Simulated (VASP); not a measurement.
# YIn5Rh (P4/mmm) in VASP: single point with PBEsol

Aim: the single point of YIn5Rh with PBEsol.

Everything below comes from runs of VASP 6.6.1. Logs are shortened: lines on timing, memory, paths and dates and some standing lists are left out, and cuts for length are marked.

## (1) The cell of the first run

The structure is tetragonal, space group P4/mmm (No. 123). The conventional cell has a = 4.729 Å, b = 4.729 Å, c = 7.589 Å, α = 90.00°, β = 90.00°, γ = 90.00°. Y (site symmetry 4/mmm) has 12 In at 3.29 to 3.34 Å and 2 Rh at 3.79 Å within 4.3 Å. In (site symmetry 2mm) has 2 Rh at 2.80 Å and 7 In at 3.01 to 3.34 Å and 2 Y at 3.29 Å within 3.7 Å. Within 4.3 Å of In (site symmetry 4/mmm) lie 8 In at 3.29 Å and 4 Y at 3.34 Å. Within 3.8 Å of Rh (site symmetry 4/mmm) lie 8 In at 2.80 Å and 2 Y at 3.79 Å.

## (2) Single point, PBEsol

Input file INCAR:

```
ALGO = Normal
EDIFF = 1E-7
ENCUT = 520
GGA = PS
ISIF = 2
ISMEAR = -1
LASPH = True
LCHARG = False
LREAL = False
LWAVE = False
NBANDS = 54
NELM = 80
PREC = Accurate
SIGMA = 0.1
```

Input file KPOINTS:

```
k-points
0
Gamma
  6 6 4
```

Input file POSCAR:

```
YIn5Rh
1.0
    4.7287807401      0.0000000000      0.0000000000
    0.0000000000      4.7287807401      0.0000000000
    0.0000000000      0.0000000000      7.5889068644
Y In Rh
1 5 1
Direct
    0.0000000000      0.0000000000      0.0000000000
    0.0000000000      0.5000000000      0.3014300000
    0.0000000000      0.5000000000      0.6985700000
    0.5000000000      0.0000000000      0.3014300000
    0.5000000000      0.0000000000      0.6985700000
    0.5000000000      0.5000000000      0.0000000000
    0.0000000000      0.0000000000      0.5000000000
```

Potentials or basis: VASP PAW PBE potentials, release 64 (Y_sv, In_d, Rh_pv).

Run with:

```bash
$ cat potpaw_PBE.64/Y_sv/POTCAR potpaw_PBE.64/In_d/POTCAR potpaw_PBE.64/Rh_pv/POTCAR > POTCAR
$ mpirun -np 1 vasp_std > vasp.out
```

OUTCAR:

```text
EDIFF = 1E-7
   ENCUT = 520
   GGA = PS
   ISIF = 2
   ISMEAR = -1
   LASPH = True
   LREAL = False
   NELM = 80
   PREC = Accurate

 ion  position               nearest neighbor table
   1  0.000  0.000  0.000-   2 3.29   3 3.29   4 3.29   5 3.29   2 3.29   3 3.29   4 3.29   5 3.29
                             6 3.34   6 3.34   6 3.34   6 3.34   7 3.79   7 3.79
   2  0.000  0.500  0.301-   7 2.80   7 2.80   3 3.01   1 3.29   1 3.29   6 3.29   6 3.29   4 3.34
                             4 3.34   4 3.34   4 3.34
   3  0.000  0.500  0.699-   7 2.80   7 2.80   2 3.01   1 3.29   1 3.29   6 3.29   6 3.29   5 3.34
                             5 3.34   5 3.34   5 3.34
   4  0.500  0.000  0.301-   7 2.80   7 2.80   5 3.01   1 3.29   6 3.29   1 3.29   6 3.29   2 3.34
                             2 3.34   2 3.34   2 3.34
   5  0.500  0.000  0.699-   7 2.80   7 2.80   4 3.01   1 3.29   6 3.29   1 3.29   6 3.29   3 3.34
                             3 3.34   3 3.34   3 3.34
   6  0.500  0.500  0.000-   2 3.29   3 3.29   4 3.29   5 3.29   4 3.29   5 3.29   2 3.29   3 3.29
                             1 3.34   1 3.34   1 3.34   1 3.34
   7  0.000  0.000  0.500-   2 2.80   3 2.80   4 2.80   5 2.80   2 2.80   3 2.80   4 2.80   5 2.80
                             1 3.79   1 3.79

  LATTYP: Found a simple tetragonal cell.
 ALAT       =     4.7287807401
 C/A-ratio  =     1.6048337365

  Lattice vectors:

 A1 = (   4.7287807401,   0.0000000000,   0.0000000000)
 A2 = (   0.0000000000,   4.7287807401,   0.0000000000)
 A3 = (   0.0000000000,   0.0000000000,   7.5889068644)

Analysis of symmetry for initial positions (statically):
=====================================================================
 Subroutine PRICEL returns:
 Original cell was already a primitive cell.

 Routine SETGRP: Setting up the symmetry group for a
 simple tetragonal supercell.

 Subroutine GETGRP returns: Found 16 space group operations
 (whereof 16 operations were pure point group operations)
 out of a pool of 16 trial point group operations.

The static configuration has the point symmetry D_4h.

Analysis of symmetry for dynamics (positions and initial velocities):
=====================================================================
 Subroutine PRICEL returns:
 Original cell was already a primitive cell.

 Routine SETGRP: Setting up the symmetry group for a
 simple tetragonal supercell.

 Subroutine GETGRP returns: Found 16 space group operations
 (whereof 16 operations were pure point group operations)
 out of a pool of 16 trial point group operations.

The dynamic configuration has the point symmetry D_4h.

 Subroutine INISYM returns: Found 16 space group operations
 (whereof 16 operations are pure point group operations),
 and found     1 'primitive' translations

----------------------------------------------------------------------------------------

                                     Primitive cell

  volume of cell :     169.6983

  direct lattice vectors                    reciprocal lattice vectors
     4.728780740  0.000000000  0.000000000     0.211471002  0.000000000  0.000000000
     0.000000000  4.728780740  0.000000000     0.000000000  0.211471002  0.000000000
     0.000000000  0.000000000  7.588906864     0.000000000  0.000000000  0.131771284

  length of vectors
     4.728780740  4.728780740  7.588906864     0.211471002  0.211471002  0.131771284

  position of ions in fractional coordinates (direct lattice)
     0.000000000  0.000000000  0.000000000
     0.000000000  0.500000000  0.301430000
     0.000000000  0.500000000  0.698570000
     0.500000000  0.000000000  0.301430000
     0.500000000  0.000000000  0.698570000
     0.500000000  0.500000000  0.000000000
     0.000000000  0.000000000  0.500000000

  ion indices of the primitive-cell ions
   primitive index   ion index
                 1           1
                 2           2
                 3           3
                 4           4
                 5           5
                 6           6
                 7           7

----------------------------------------------------------------------------------------

 KPOINTS: k-points

Automatic generation of k-mesh.
 Grid dimensions read from file:
 generate k-points for:    6    6    4

 Generating k-lattice:

  Cartesian coordinates                     Fractional coordinates (reciprocal lattice)
     0.035245167  0.000000000  0.000000000     0.166666667  0.000000000  0.000000000
     0.000000000  0.035245167  0.000000000     0.000000000  0.166666667  0.000000000
     0.000000000  0.000000000  0.032942821     0.000000000  0.000000000  0.250000000

  Length of vectors
     0.035245167  0.035245167  0.032942821

  Shift w.r.t. Gamma in fractional coordinates (k-lattice)
     0.000000000  0.000000000  0.000000000

 Subroutine IBZKPT returns following result:
 ===========================================

 Found     30 irreducible k-points:

 Following reciprocal coordinates:
            Coordinates               Weight
  0.000000  0.000000  0.000000      1.000000
  0.166667  0.000000  0.000000      4.000000
  0.333333  0.000000  0.000000      4.000000
  0.500000  0.000000  0.000000      2.000000
  0.166667  0.166667  0.000000      4.000000
  0.333333  0.166667  0.000000      8.000000
[... 16 lines left out ...]
  0.333333  0.000000  0.500000      4.000000
  0.500000  0.000000  0.500000      2.000000
 [... further k-points ...]
   k-points           NKPTS =     30   k-points in BZ     NKDIM =     30   number of bands    NBANDS=     54
   number of dos      NEDOS =    301   number of ions     NIONS =      7
   total plane-waves  NPLWV =  72576
   dimension x,y,z NGX =    36 NGY =   36 NGZ =   56
   dimension x,y,z NGXF=    72 NGYF=   72 NGZF=  112
   ions per type =               1   5   1
   NGX,Y,Z   is equivalent  to a cutoff of  12.66, 12.66, 12.27 a.u.
   NGXF,Y,Z  is equivalent  to a cutoff of  25.31, 25.31, 24.54 a.u.
 SYSTEM =  unknown system
   PREC   = accura    normal or accurate (medium, high low for compatibility)
   ISTART =      0    job   : 0-new  1-cont  2-samecut
   ICHARG =      2    charge: 1-file 2-atom 10-const
   ISPIN  =      1    spin polarized calculation?
   LNONCOLLINEAR =      F non collinear calculations
   LSORBIT =      F    spin-orbit coupling
   LASPH  =      T    aspherical Exc in radial PAW
   ENCUT  =  520.0 eV  38.22 Ry    6.18 a.u.   8.79  8.79 14.11*2*pi/ulx,y,z
   NELM   =     80;   NELMIN=  2; NELMDL= -5     # of ELM steps
   EDIFF  = 0.1E-06   stopping-criterion for ELM
   LREAL  =      F    real-space projection
   EDIFFG = 0.1E-05   stopping-criterion for IOM
   NSW    =      0    number of steps for IOM
   IBRION =     -1    ionic relax: 0-MD 1-quasi-New 2-CG
   NFREE  =      0    steps in history (QN), initial steepest desc. (CG)
   ISIF   =      2    stress and relaxation
   ISYM   =      2    0-nonsym 1-usesym 2-fastsym
   POTIM  = 0.5000    time-step for ionic-motion
   TEBEG  =    0.0;   TEEND  =   0.0 temperature during run
   PSTRESS=    0.0 pullay stress
   NELECT =      91.0000    total number of electrons
   NUPDOWN=      -1.0000    fix difference up-down
   EMIN   =  10.00;   EMAX   =-10.00  energy-range for DOS
   EFERMI =   0.00;   METHOD = LEGACY
   ISMEAR =    -1;   SIGMA  =   0.10  broadening in eV -4-tet -1-fermi 0-gaus
   EFERMI_NEDOS =   21; number of points for ismear=-14 and -15
   IALGO  =     38    algorithm
   IMIX   =      4    mixing-type and parameters
     AMIX     =   0.40;   BMIX     =  1.00
     AMIX_MAG =   1.60;   BMIX_MAG =  1.00
  volume/ion in A,a.u.               =      24.24       163.60
  Fermi-wavevector in a.u.,A,eV,Ry     =   1.330034  2.513400 24.068579  1.768991
  Thomas-Fermi vector in A             =   2.459151
   LORBIT       =      0    0 simple, 1 ext, 2 COOP (PROOUT), +10 PAW based schemes
   GGA     = PS    functional components
   LHFCALC =     F    Hartree Fock is set to
   AEXX    =    0.0000 exact exchange contribution
   IVDW    =     0    specifies the selected vdW correction
   LEPSILON=     F    determine dielectric tensor
   LRPA    =     F    only Hartree local field effects (RPA)
 non-spin polarized calculation
  energy-cutoff  :      520.00
  volume of cell :      169.70
 maximum number of plane-waves:      4596
 NGX is ok and might be reduce to    36
   NGX = 17   NGY = 17   NGZ = 29

 number of electron      91.0000025 magnetization

 Free energy of the ion-electron system (eV)
  ---------------------------------------------------
  ext. energy  EPLUGINS =         0.00000000
  ---------------------------------------------------
  free energy    TOTEN  =       -32.94188741 eV

  energy without entropy =      -32.84758909  energy(sigma->0) =      -32.89473825

 E-fermi :   7.2653     XC(G=0): -10.7115

 val. band max:        7.2593176600   @ k =   0.0000   0.0000   0.5000
 cond. band min:       7.2684563901   @ k =   0.5000   0.1667   0.5000
 fundamental gap:      0.0091387300
 Fermi energy:         7.2652902994

 k-point     1 :       0.0000    0.0000    0.0000
  band No.  band energies     occupation
      1     -38.6447      2.00000
      2     -38.6447      2.00000
      3     -38.6079      2.00000
      4     -35.7066      2.00000
      5     -15.7393      2.00000
      6     -15.7356      2.00000
[... 46 lines left out ...]
     53      10.1540      0.00000
     54      10.7440      0.00000

 k-point     2 :       0.1667    0.0000    0.0000
  band No.  band energies     occupation
      1     -38.6448      2.00000
      2     -38.6447      2.00000
      3     -38.6078      2.00000
      4     -35.7064      2.00000
      5     -15.7415      2.00000
      6     -15.7389      2.00000
[... 46 lines left out ...]
     53      10.5064      0.00000
     54      10.6997      0.00000
[... 1195 lines left out ...]
     53       9.9605      0.00000
     54      10.6152      0.00000

 k-point    24 :       0.5000    0.0000    0.5000
  band No.  band energies     occupation
      1     -38.6451      2.00000
      2     -38.6447      2.00000
      3     -38.6077      2.00000
      4     -35.7060      2.00000
      5     -15.7593      2.00000
      6     -15.7378      2.00000
[... 46 lines left out ...]
     53      10.3515      0.00000
     54      10.5520      0.00000

 [... further k-points ...]

------------------------ aborting loop because EDIFF is reached ----------------------------------------

  FORCE on cell =-STRESS in cart. coord.  units (eV):
  Direction    XX          YY          ZZ          XY          YZ          ZX
  --------------------------------------------------------------------------------------
  -------------------------------------------------------------------------------------
  Total       -5.8790966     -5.8790966     -6.1896937      0.0000000     -0.0000000      0.0000000
  in kB      -55.5064685    -55.5064685    -58.4389179      0.0000000     -0.0000000      0.0000000
  external PRESSURE =     -56.4839516 kB  Pullay stress =       0.0000000 kB

 VOLUME and BASIS-vectors are now :
 -----------------------------------------------------------------------------
  energy-cutoff  :      520.00
  volume of cell :      169.70
      direct lattice vectors                 reciprocal lattice vectors
     4.728780740  0.000000000  0.000000000     0.211471002  0.000000000  0.000000000
     0.000000000  4.728780740  0.000000000     0.000000000  0.211471002  0.000000000
     0.000000000  0.000000000  7.588906864     0.000000000  0.000000000  0.131771284

 POSITION                                       TOTAL-FORCE (eV/Angst)
 -----------------------------------------------------------------------------------
      0.00000      0.00000      0.00000        -0.000000      0.000000     -0.000000
      0.00000      2.36439      2.28752        -0.000000      0.000000      0.120996
      0.00000      2.36439      5.30138         0.000000      0.000000     -0.120996
      2.36439      0.00000      2.28752        -0.000000      0.000000      0.120996
      2.36439      0.00000      5.30138        -0.000000      0.000000     -0.120996
      2.36439      2.36439      0.00000        -0.000000      0.000000     -0.000000
      0.00000      0.00000      3.79445        -0.000000      0.000000     -0.000000
 -----------------------------------------------------------------------------------
    total drift:                                0.000000      0.000000      0.000000

  FREE ENERGIE OF THE ION-ELECTRON SYSTEM (eV)
  ---------------------------------------------------
  free  energy   TOTEN  =       -32.9418874109 eV

  energy  without entropy=      -32.8475890917  energy(sigma->0) =      -32.89473825
```

It took 7.4 min on 1 thread of Intel Xeon Platinum 8375C at 2.90GHz (Ice Lake), shared host; peak memory 0.41 GiB.

What came out:

```yaml
Free_energy: -32.9419 eV
Pressure: -5.6 GPa
Largest_force: 0.121 eV/Å
Band_gap_on_the_k_mesh: zero (an odd number of electrons rules out a gap without spin polarisation)
```

Forces on the atoms (eV/Å):
```
Y    0.000  0.000  0.000
In   0.000  0.000  0.121
In   0.000  0.000 -0.121
In   0.000  0.000  0.121
In   0.000  0.000 -0.121
In   0.000  0.000  0.000
Rh   0.000  0.000  0.000
```

Levels at points of the mesh, in eV from the Fermi level:
| k point | band 43 | band 44 | band 45 | band 46 | band 47 | band 48 |
| --- | --- | --- | --- | --- | --- | --- |
| (0.00, 0.00, 0.00) | -1.67 | -0.94 | 0.58 | 0.58 | 1.08 | 1.52 |
| (0.50, 0.00, 0.00) | -1.64 | -0.89 | 0.53 | 0.76 | 1.07 | 1.54 |
| (0.50, 0.50, 0.00) | -2.10 | -1.89 | -1.73 | -1.21 | -1.21 | 0.29 |
| (0.00, 0.00, 0.50) | -1.58 | -1.10 | -0.01 | -0.01 | 0.02 | 1.82 |
| (0.50, 0.00, 0.50) | -1.26 | -1.02 | -0.36 | 0.01 | 0.38 | 1.13 |
| (0.50, 0.50, 0.50) | -1.88 | -1.71 | -1.14 | -0.73 | -0.73 | 0.77 |

Caveat: the cell stands under tension; the PAW data sets were made with another functional, which shifts forces and pressure a little; spin-orbit coupling is left out, which moves the levels of the heavy elements.
